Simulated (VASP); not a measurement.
# LaBRh3 (Pm-3m) in VASP: single point with PBEsol

Aim: the single point of LaBRh3 with PBEsol.

Everything below comes from runs of VASP 6.6.1. Logs are shortened: lines on timing, memory, paths and dates and some standing lists are left out, and cuts for length are marked.

## (1) The crystal as given

It takes space group Pm-3m (No. 221, cubic). The conventional cell has a = 4.242 Å, b = 4.242 Å, c = 4.242 Å, α = 90.00°, β = 90.00°, γ = 90.00°. Around La (site symmetry m-3m) lie 12 Rh at 3.00 Å. Rh (site symmetry 4/mmm) has 2 B at 2.12 Å as nearest neighbours. B (site symmetry m-3m) has 6 Rh at 2.12 Å as nearest neighbours.

## (2) Single point, PBEsol

INCAR

```
SYSTEM = LaBRh3
  PREC = Accurate
  ENCUT = 520
  EDIFF = 1E-6
  ISMEAR = -1
  SIGMA = 0.05
  LREAL = .FALSE.
  LASPH = .TRUE.
  NELM = 80
  ALGO = Normal
  ISIF = 2
  LWAVE = .FALSE.
  LCHARG = .TRUE.
  GGA = PS
  LELF = .TRUE.
  LVHAR = .TRUE.
  NBANDS = 38
```

KPOINTS

```
Automatic mesh
0
G
  6 6 6
  0 0 0
```

POSCAR

```
LaBRh3
1.0
    4.2420000000      0.0000000000      0.0000000000
    0.0000000000      4.2420000000      0.0000000000
    0.0000000000      0.0000000000      4.2420000000
La Rh B
1 3 1
Direct
    0.0000000000      0.0000000000      0.0000000000
    0.5000000000      0.5000000000      0.0000000000
    0.5000000000      0.0000000000      0.5000000000
    0.0000000000      0.5000000000      0.5000000000
    0.5000000000      0.5000000000      0.5000000000
```

Potentials or basis: VASP PAW PBE potentials, release 64 (La, Rh_pv, B).

Run with:

```
$ cat potpaw_PBE.64/La/POTCAR potpaw_PBE.64/Rh_pv/POTCAR potpaw_PBE.64/B/POTCAR > POTCAR
$ mpirun -np 1 vasp_std > vasp.out
```

OUTCAR:

```text
SYSTEM = LaBRh3
   PREC = Accurate
   ENCUT = 520
   EDIFF = 1E-6
   ISMEAR = -1
   LREAL = .FALSE.
   LASPH = .TRUE.
   NELM = 80
   ISIF = 2
   GGA = PS

 ion  position               nearest neighbor table
   1  0.000  0.000  0.000-   2 3.00   3 3.00   4 3.00   3 3.00   4 3.00   2 3.00   4 3.00   4 3.00
                             2 3.00   3 3.00   3 3.00   2 3.00
   2  0.500  0.500  0.000-   5 2.12   5 2.12   4 3.00   1 3.00   3 3.00   4 3.00   3 3.00   1 3.00
                             3 3.00   3 3.00   1 3.00   4 3.00   4 3.00   1 3.00
   3  0.500  0.000  0.500-   5 2.12   5 2.12   4 3.00   1 3.00   1 3.00   2 3.00   2 3.00   4 3.00
                             2 3.00   2 3.00   1 3.00   4 3.00   1 3.00   4 3.00
   4  0.000  0.500  0.500-   5 2.12   5 2.12   3 3.00   1 3.00   1 3.00   2 3.00   1 3.00   3 3.00
                             1 3.00   2 3.00   3 3.00   2 3.00   2 3.00   3 3.00
   5  0.500  0.500  0.500-   2 2.12   3 2.12   4 2.12   2 2.12   3 2.12   4 2.12

  LATTYP: Found a simple cubic cell.
 ALAT       =     4.2420000000

  Lattice vectors:

 A1 = (   4.2420000000,   0.0000000000,   0.0000000000)
 A2 = (   0.0000000000,   4.2420000000,   0.0000000000)
 A3 = (   0.0000000000,   0.0000000000,   4.2420000000)

Analysis of symmetry for initial positions (statically):
=====================================================================
 Subroutine PRICEL returns:
 Original cell was already a primitive cell.

 Routine SETGRP: Setting up the symmetry group for a
 simple cubic supercell.

 Subroutine GETGRP returns: Found 48 space group operations
 (whereof 48 operations were pure point group operations)
 out of a pool of 48 trial point group operations.

The static configuration has the point symmetry O_h .

Analysis of symmetry for dynamics (positions and initial velocities):
=====================================================================
 Subroutine PRICEL returns:
 Original cell was already a primitive cell.

 Routine SETGRP: Setting up the symmetry group for a
 simple cubic supercell.

 Subroutine GETGRP returns: Found 48 space group operations
 (whereof 48 operations were pure point group operations)
 out of a pool of 48 trial point group operations.

The dynamic configuration has the point symmetry O_h .

 Subroutine INISYM returns: Found 48 space group operations
 (whereof 48 operations are pure point group operations),
 and found     1 'primitive' translations

----------------------------------------------------------------------------------------

                                     Primitive cell

  volume of cell :      76.3329

  direct lattice vectors                    reciprocal lattice vectors
     4.242000000  0.000000000  0.000000000     0.235737860  0.000000000  0.000000000
     0.000000000  4.242000000  0.000000000     0.000000000  0.235737860  0.000000000
     0.000000000  0.000000000  4.242000000     0.000000000  0.000000000  0.235737860

  length of vectors
     4.242000000  4.242000000  4.242000000     0.235737860  0.235737860  0.235737860

  position of ions in fractional coordinates (direct lattice)
     0.000000000  0.000000000  0.000000000
     0.500000000  0.500000000  0.000000000
     0.500000000  0.000000000  0.500000000
     0.000000000  0.500000000  0.500000000
     0.500000000  0.500000000  0.500000000

  ion indices of the primitive-cell ions
   primitive index   ion index
                 1           1
                 2           2
                 3           3
                 4           4
                 5           5

----------------------------------------------------------------------------------------

 KPOINTS: Automatic mesh

Automatic generation of k-mesh.
 Grid dimensions read from file:
 generate k-points for:    6    6    6

 Generating k-lattice:

  Cartesian coordinates                     Fractional coordinates (reciprocal lattice)
     0.039289643  0.000000000  0.000000000     0.166666667  0.000000000  0.000000000
     0.000000000  0.039289643  0.000000000     0.000000000  0.166666667  0.000000000
     0.000000000  0.000000000  0.039289643     0.000000000  0.000000000  0.166666667

  Length of vectors
     0.039289643  0.039289643  0.039289643

  Shift w.r.t. Gamma in fractional coordinates (k-lattice)
     0.000000000  0.000000000  0.000000000

 Subroutine IBZKPT returns following result:
 ===========================================

 Found     20 irreducible k-points:

 Following reciprocal coordinates:
            Coordinates               Weight
  0.000000  0.000000  0.000000      1.000000
  0.166667  0.000000  0.000000      6.000000
  0.333333  0.000000  0.000000      6.000000
  0.500000  0.000000  0.000000      3.000000
  0.166667  0.166667  0.000000     12.000000
  0.333333  0.166667  0.000000     24.000000
[... 12 lines left out ...]
  0.500000  0.500000  0.333333      6.000000
  0.500000  0.500000  0.500000      1.000000
   k-points           NKPTS =     20   k-points in BZ     NKDIM =     20   number of bands    NBANDS=     38
   number of dos      NEDOS =    301   number of ions     NIONS =      5
   total plane-waves  NPLWV =  32768
   dimension x,y,z NGX =    32 NGY =   32 NGZ =   32
   dimension x,y,z NGXF=    64 NGYF=   64 NGZF=   64
   ions per type =               1   3   1
   NGX,Y,Z   is equivalent  to a cutoff of  12.54, 12.54, 12.54 a.u.
   NGXF,Y,Z  is equivalent  to a cutoff of  25.08, 25.08, 25.08 a.u.
 SYSTEM =  LaBRh3
   PREC   = accura    normal or accurate (medium, high low for compatibility)
   ISTART =      0    job   : 0-new  1-cont  2-samecut
   ICHARG =      2    charge: 1-file 2-atom 10-const
   ISPIN  =      1    spin polarized calculation?
   LNONCOLLINEAR =      F non collinear calculations
   LSORBIT =      F    spin-orbit coupling
   LASPH  =      T    aspherical Exc in radial PAW
   ENCUT  =  520.0 eV  38.22 Ry    6.18 a.u.   7.89  7.89  7.89*2*pi/ulx,y,z
   NELM   =     80;   NELMIN=  2; NELMDL= -5     # of ELM steps
   EDIFF  = 0.1E-05   stopping-criterion for ELM
   LREAL  =      F    real-space projection
   EDIFFG = 0.1E-04   stopping-criterion for IOM
   NSW    =      0    number of steps for IOM
   IBRION =     -1    ionic relax: 0-MD 1-quasi-New 2-CG
   NFREE  =      0    steps in history (QN), initial steepest desc. (CG)
   ISIF   =      2    stress and relaxation
   ISYM   =      2    0-nonsym 1-usesym 2-fastsym
   POTIM  = 0.5000    time-step for ionic-motion
   TEBEG  =    0.0;   TEEND  =   0.0 temperature during run
   PSTRESS=    0.0 pullay stress
   NELECT =      59.0000    total number of electrons
   NUPDOWN=      -1.0000    fix difference up-down
   EMIN   =  10.00;   EMAX   =-10.00  energy-range for DOS
   EFERMI =   0.00;   METHOD = LEGACY
   ISMEAR =    -1;   SIGMA  =   0.05  broadening in eV -4-tet -1-fermi 0-gaus
   EFERMI_NEDOS =   21; number of points for ismear=-14 and -15
   IALGO  =     38    algorithm
   IMIX   =      4    mixing-type and parameters
     AMIX     =   0.40;   BMIX     =  1.00
     AMIX_MAG =   1.60;   BMIX_MAG =  1.00
  volume/ion in A,a.u.               =      15.27       103.02
  Fermi-wavevector in a.u.,A,eV,Ry     =   1.502409  2.839141 30.711516  2.257233
  Thomas-Fermi vector in A             =   2.613653
   LORBIT       =      0    0 simple, 1 ext, 2 COOP (PROOUT), +10 PAW based schemes
   GGA     = PS    functional components
   LHFCALC =     F    Hartree Fock is set to
   AEXX    =    0.0000 exact exchange contribution
   IVDW    =     0    specifies the selected vdW correction
   LEPSILON=     F    determine dielectric tensor
   LRPA    =     F    only Hartree local field effects (RPA)
 non-spin polarized calculation
  energy-cutoff  :      520.00
  volume of cell :       76.33
 maximum number of plane-waves:      2103
 NGX is ok and might be reduce to    32
   NGX = 15   NGY = 15   NGZ = 15

 number of electron      58.9999957 magnetization

 Free energy of the ion-electron system (eV)
  ---------------------------------------------------
  ext. energy  EPLUGINS =         0.00000000
  ---------------------------------------------------
  free energy    TOTEN  =       -40.21326547 eV

  energy without entropy =      -40.18163886  energy(sigma->0) =      -40.19745216

 E-fermi :  10.2132     XC(G=0): -12.7822

 val. band max:       10.1229536583   @ k =   0.3333   0.3333   0.1667
 cond. band min:      10.2227530911   @ k =   0.5000   0.3333   0.3333
 fundamental gap:      0.0997994329
 Fermi energy:        10.2131845662

 k-point     1 :       0.0000    0.0000    0.0000
  band No.  band energies     occupation
      1     -35.9590      2.00000
      2     -35.9590      2.00000
      3     -35.9590      2.00000
      4     -35.5172      2.00000
      5     -35.5172      2.00000
      6     -35.5172      2.00000
[... 30 lines left out ...]
     37      14.0852      0.00000
     38      14.1462      0.00000

 k-point     2 :       0.1667    0.0000    0.0000
  band No.  band energies     occupation
      1     -35.9569      2.00000
      2     -35.9569      2.00000
      3     -35.9548      2.00000
      4     -35.5223      2.00000
      5     -35.5179      2.00000
      6     -35.5179      2.00000
[... 30 lines left out ...]
     37      14.0281      0.00000
     38      14.1459      0.00000

 k-point     3 :       0.3333    0.0000    0.0000
  band No.  band energies     occupation
      1     -35.9526      2.00000
      2     -35.9526      2.00000
      3     -35.9460      2.00000
      4     -35.5327      2.00000
      5     -35.5202      2.00000
      6     -35.5202      2.00000
[... 30 lines left out ...]
     37      14.1746      0.00000
[... 617 lines left out ...]
 k-point    19 :       0.5000    0.5000    0.3333
  band No.  band energies     occupation
      1     -36.0832      2.00000
      2     -35.8764      2.00000
      3     -35.8622      2.00000
      4     -35.5948      2.00000
      5     -35.5848      2.00000
      6     -35.5848      2.00000
[... 30 lines left out ...]
     37      14.0333      0.00000
     38      14.0387      0.00000

 k-point    20 :       0.5000    0.5000    0.5000
  band No.  band energies     occupation
      1     -36.0967      2.00000
      2     -35.8622      2.00000
      3     -35.8622      2.00000
      4     -35.5945      2.00000
      5     -35.5945      2.00000
      6     -35.5945      2.00000
[... 30 lines left out ...]
     37      14.0348      0.00000
     38      14.0348      0.00000

------------------------ aborting loop because EDIFF is reached ----------------------------------------

  FORCE on cell =-STRESS in cart. coord.  units (eV):
  Direction    XX          YY          ZZ          XY          YZ          ZX
  --------------------------------------------------------------------------------------
  -------------------------------------------------------------------------------------
  Total       -1.1503240     -1.1503240     -1.1503240     -0.0000000     -0.0000000      0.0000000
  in kB      -24.1445303    -24.1445303    -24.1445303     -0.0000000     -0.0000000      0.0000000
  external PRESSURE =     -24.1445303 kB  Pullay stress =       0.0000000 kB

 VOLUME and BASIS-vectors are now :
 -----------------------------------------------------------------------------
  energy-cutoff  :      520.00
  volume of cell :       76.33
      direct lattice vectors                 reciprocal lattice vectors
     4.242000000  0.000000000  0.000000000     0.235737860  0.000000000  0.000000000
     0.000000000  4.242000000  0.000000000     0.000000000  0.235737860  0.000000000
     0.000000000  0.000000000  4.242000000     0.000000000  0.000000000  0.235737860

 POSITION                                       TOTAL-FORCE (eV/Angst)
 -----------------------------------------------------------------------------------
      0.00000      0.00000      0.00000         0.000000      0.000000      0.000000
      2.12100      2.12100      0.00000         0.000000      0.000000      0.000000
      2.12100      0.00000      2.12100         0.000000      0.000000      0.000000
      0.00000      2.12100      2.12100         0.000000      0.000000      0.000000
      2.12100      2.12100      2.12100         0.000000      0.000000      0.000000
 -----------------------------------------------------------------------------------
    total drift:                                0.000000     -0.000000     -0.000000

  FREE ENERGIE OF THE ION-ELECTRON SYSTEM (eV)
  ---------------------------------------------------
  free  energy   TOTEN  =       -40.2132654691 eV

  energy  without entropy=      -40.1816388601  energy(sigma->0) =      -40.19745216
```

It took 31 s on 1 thread of Intel Xeon 6975P-C (Granite Rapids), shared host; peak memory 0.21 GiB.

Results:

```
Free energy            : -40.2133 eV
Pressure               : -2.4 GPa
Band gap on the k mesh : none (metal or under the smearing width)
```

Caveat: the PAW data sets were made with another functional, which shifts forces and pressure a little.
